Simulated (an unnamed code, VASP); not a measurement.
# KF in two plane-wave programs, part 2 of 2

Wanted: the spread between two codes on one cell, functional and k mesh. The cell is taken from a series of runs on this material, whose earlier steps may have relaxed, scaled, displaced or heated it; both programs get it as it stands.

VASP 6.6.1 and the unnamed code.

So far: The structure; VASP: dielectric response, LDA.

## 3. The unnamed code: dielectric response, LDA

Level of this step: the unnamed code beside VASP: Kohn-Sham DFT, plane waves, LDA (unnamed code).

The unnamed code runs on its default PAW (the set named soft_2) files.

The same cell, functional (in two slightly different forms) and mesh now go to the unnamed code, which takes its cutoff from its data sets.

input.yaml reads:

```yaml
crystal:
  lattice:
    - [3.258955, 0.0, 0.0]
    - [0.0, 3.258955, 0.0]
    - [0.0, 0.0, 3.258955]
  atoms:
    - { symbol: K, position: [0.0, 0.0, 0.0] }
    - { symbol: F, position: [0.5, 0.5, 0.5] }
kpoints:
  mp_grid: { grid: [6, 6, 6] }
hamiltonian:
  xc: lda
scf:
  occupations: { method: fixed }
dielectric: {}
```

On the command line:

```console
> dft run input.yaml --threads 1 --pin off --max-ram 1382MiB --backend cpu --events-out ev --progress --plain --runs-dir out
```

Numbers of over 12 decimals in the logs are rounded to 6 here.

The program printed:

```text
Engine: dft, aarch64-unknown-linux-gnu
Pseudopotentials: kind: paw
Pseudopotential: K, paw, valence charge 9, recommended cutoff 420 eV (normal), K.paw
Pseudopotential: F, paw, valence charge 7, recommended cutoff 420 eV (normal), F.paw
Functional definition: SPW92
  exchange = slater_x
  correlation = pw_c
Crystal: 2 atoms, lattice volume = 34.613 Å³
Basis set: ecut = 420 eV, 691 PW (Γ), exchange–correlation on 48×48×48 points (8 copies of the dense FFT grid, shifted against one another)
Bands: 12, of which v1, the nominal top of the filled ones, is band 8 counted from 1 (7 counted from 0)
Symmetry: 48 space group operations
k-points: 40 of 216 (irreducible under 8 space group operations, time reversal used)
Non-local potential: K, projectors of the file, l = 0: 3, l = 1: 2, l = 2: 2
Non-local potential: F, projectors of the file, l = 0: 2, l = 1: 2, l = 2: 1
PAW form: soft (Blöchl's): semilocal exchange-correlation on the pseudo side does not see the compensation charge
PAW frozen core: K, regenerated for the run's functional, and the local potential with it (the file was generated under x = pbe(κ = 0.804, μ = 0.219515), c = pbe(β = 0.066725))
PAW frozen core: F, regenerated for the run's functional, and the local potential with it (the file was generated under x = pbe(κ = 0.804, μ = 0.219515), c = pbe(β = 0.066725))
PAW one-centre angular grid: K, 110 points (default); XC on 64 Gauss nodes
PAW one-centre angular grid: F, 110 points (default); XC on 64 Gauss nodes
Initial density: superposition of atomic densities (neutral atoms: chi_scale 0, normalization atom), corrected by the library's trained network
Initial wavefunctions: pseudopotential atomic-orbital guess
Functional: x = slater, c = lda
SCF iter   1: F=—  HF=-2292.589564 eV  |F-HF|=—  |Δ(HF+E_count)|=         —  Δρ=1.78e-2  dr2=8.39e-2  ethr=1.77e-3  ⟨swp⟩=4.1  Hψ=2604  notcnv=0  defer=47
preconditioner: auto → none  [insulator: Δε(μ)=5.598 eV  Ē_g=17.201 eV  n_scr=6 (ndim 8)  ℏωp=23.6 eV  f_vac=0.000  ε∞_Penn≈2.9]
SCF iter   2: F=—  HF=-2292.572324 eV  |F-HF|=—  |Δ(HF+E_count)|=   1.72e-2  Δρ=1.23e-2  dr2=2.82e-2  ethr=5.24e-4  ⟨swp⟩=2.0  Hψ=1155  notcnv=0  defer=59
SCF iter   3: F=—  HF=-2292.564243 eV  |F-HF|=—  |Δ(HF+E_count)|=   8.08e-3  Δρ=2.45e-3  dr2=1.09e-3  ethr=1.77e-4  ⟨swp⟩=2.0  Hψ=782  notcnv=0  defer=68
SCF iter   4: F=—  HF=-2292.563875 eV  |F-HF|=—  |Δ(HF+E_count)|=   3.67e-4  Δρ=4.23e-4  dr2=2.12e-5  ethr=6.81e-6  ⟨swp⟩=3.0  Hψ=869  notcnv=0  defer=73
SCF iter   5: F=—  HF=-2292.563869 eV  |F-HF|=—  |Δ(HF+E_count)|=   6.06e-6  Δρ=5.88e-5  dr2=9.63e-7  ethr=1.32e-7  ⟨swp⟩=2.0  Hψ=771  notcnv=0  defer=2
SCF iter   6: F=—  HF=-2292.563868 eV  |F-HF|=—  |Δ(HF+E_count)|=   1.28e-6  Δρ=5.17e-6  dr2=6.77e-9  ethr=6.02e-9  ⟨swp⟩=2.8  Hψ=747  notcnv=0
SCF iter   7: F=-2292.563868 eV  HF=-2292.563868 eV  |F-HF|=1.32e-11  |Δ(HF+E_count)|=  8.12e-10  Δρ=3.32e-7  dr2=2.75e-11  ethr=1.00e-12  ⟨swp⟩=2.9  Hψ=2178  notcnv=0
SCF 1 converged in 7 iterations: F = -2292.563868 eV  dr2 = 2.75e-11
  greatest PAW one-centre occupation: 0.985 electrons in one spin orbital (limit 2), on the K atom at site 0 (counted from 0), in its partial waves of l = 0
DFPT response loops at Γ: preconditioner auto → none (the input reference at scf.mixing.eps_inf says where Resta's filter doesn't serve); β = 0.50; Broyden in place of MSR1
SCF converged after 7 iterations
Free energy (F): -2292.563868 eV
Harris-Foulkes:  -2292.563868 eV  (|F-HF|=1.32e-11)
Internal energy: -2292.563868 eV  (E = F + TS)
E sigma→0 (E₀):  -2292.563868 eV
Fermi energy:    2.212490 eV
--- Per-component energies (eV) ---
  E_band       = -117.708427
  E_kinetic    = 458.582765
  E_local      = -1020.978122  (includes V_loc(G=0)·N_el)
  E_nonlocal   = 90.872631
  E_hartree    = 358.089287
  E_xc         = -211.619805
  E_vxc        = -265.345607  (∫ρ·V_xc dr)
  E_paw        = -929.776559  (= ΣΔE_a)
  E_vpaw       = -97.020846  (= ΣTr[D̂ρ^β])
  E_aug_tail   = 0.002018  (compensation charges beyond the density's cutoff)
  E_ewald      = -1038.106835
  E_core_change = 0.370752  (= ΣΔE_core)
  E_smearing   = -0.000000  (= −TS)
  E_closure    = -0.000000  (closes the sum)
  Σ components = -2292.563868   (vs F -2292.563868, Δ=0.00e0)
--- Band table (eV; the first three rows and the last of 40) ---
  k-point 0: bands = [... 4 lower, -7.5417, 2.1625, 2.1625, 2.1625, 8.1384, 10.3142, 10.3142, 15.9007]
  k-point 1: bands = [... 4 lower, -7.5125, 1.8046, 2.1347, 2.1347, 8.8589, 10.5304, 10.9208, 15.4709]
  k-point 2: bands = [... 4 lower, -7.4531, 1.2010, 2.0749, 2.0749, 10.3836, 11.0403, 12.1866, 14.7842]
  k-point 39: bands = [... 4 lower, -8.1472, 1.1355, 1.1355, 1.1355, 12.4881, 12.4881, 12.4881, 16.9710]
--- Dielectric response (ions clamped): 1 representative field direction + reference, on 40 of 216 k-points (Σ response iterations 7) ---
  k mesh reduced under 8 symmetry operations, with k and −k counted as one. Each operation leaves every solved perturbation unchanged. A smaller set is not considered because the run solves the response to a homogeneous field
  ε∞ (high-frequency dielectric tensor):
        2.177431    -0.000000    -0.000000
        0.000000     2.177431     0.000000
        0.000000     0.000000     2.177431
  Born effective charges Z* (e; rows j = field, columns β = displacement):
    site 0:
         1.17158    0.00000   -0.00000
        -0.00000    1.17158    0.00000
         0.00000    0.00000    1.17158
    site 1:
        -1.17158    0.00000    0.00000
         0.00000   -1.17158    0.00000
         0.00000    0.00000   -1.17158
  Z* charge neutrality: 7.263e-7 e pre-enforcement
  k-mesh period / interband length: 19.6 Å / 0.91 Å = 21.57 at k = (0.0000, 0.0000, 0.0000), direct gap 5.976 eV — 14 or more, which is no proof of convergence
```

Run time: 4.1 s. Hardware: 1 thread of Arm Neoverse V1, shared host; peak memory 0.29 GiB.

In the SCF lines HF is the Harris–Foulkes energy and dr2 the Hartree energy of the density residual, in eV; the loop may stop once dr2 is under the threshold and the program's other checks hold. Hψ counts applications of the Hamiltonian.

## 4. Comparison

Known differences besides the potentials themselves: fixed occupations in the unnamed code, narrow Gaussian smearing in VASP; the cutoff is 420 eV in the unnamed code and 520 eV in VASP; VASP's log shows a relativistic correction to its local exchange, the unnamed code's none. Total energies have different zeros and are not compared.

The two programs side by side:

```tsv
quantity	unnamed code	VASP	difference
ε∞ xx	2.18	2.17	+0.12 %
ε∞ yy	2.18	2.17	+0.12 %
ε∞ zz	2.18	2.17	+0.12 %
```

## 5. What came out

```json
{"difference in ε∞ xx (dielectric response, LDA)": "0.12 %"}
```

In words: The difference in ε∞ xx is 0.12 % (dielectric response, LDA), within the 5 % picked in this series as the mark of a large difference. Such differences can come from data sets, numerical settings and the points named under the comparisons, not from the functional's error against experiment.

[Lines on the potential files, build, host, timing and source positions are cut from VASP's logs without a mark.]

[Logs are printed without paths, hosts, clocks, repeated set-up lines and the standing remarks that a program may print on its own settings, such as how far it seeks lower states.]

[Hosts, paths, dates, database ids (printed as entryN), source tags and the programs' standing remarks are cut or masked in the printed files.]

[VASP runs that did not converge can be left out without a line of their own.]
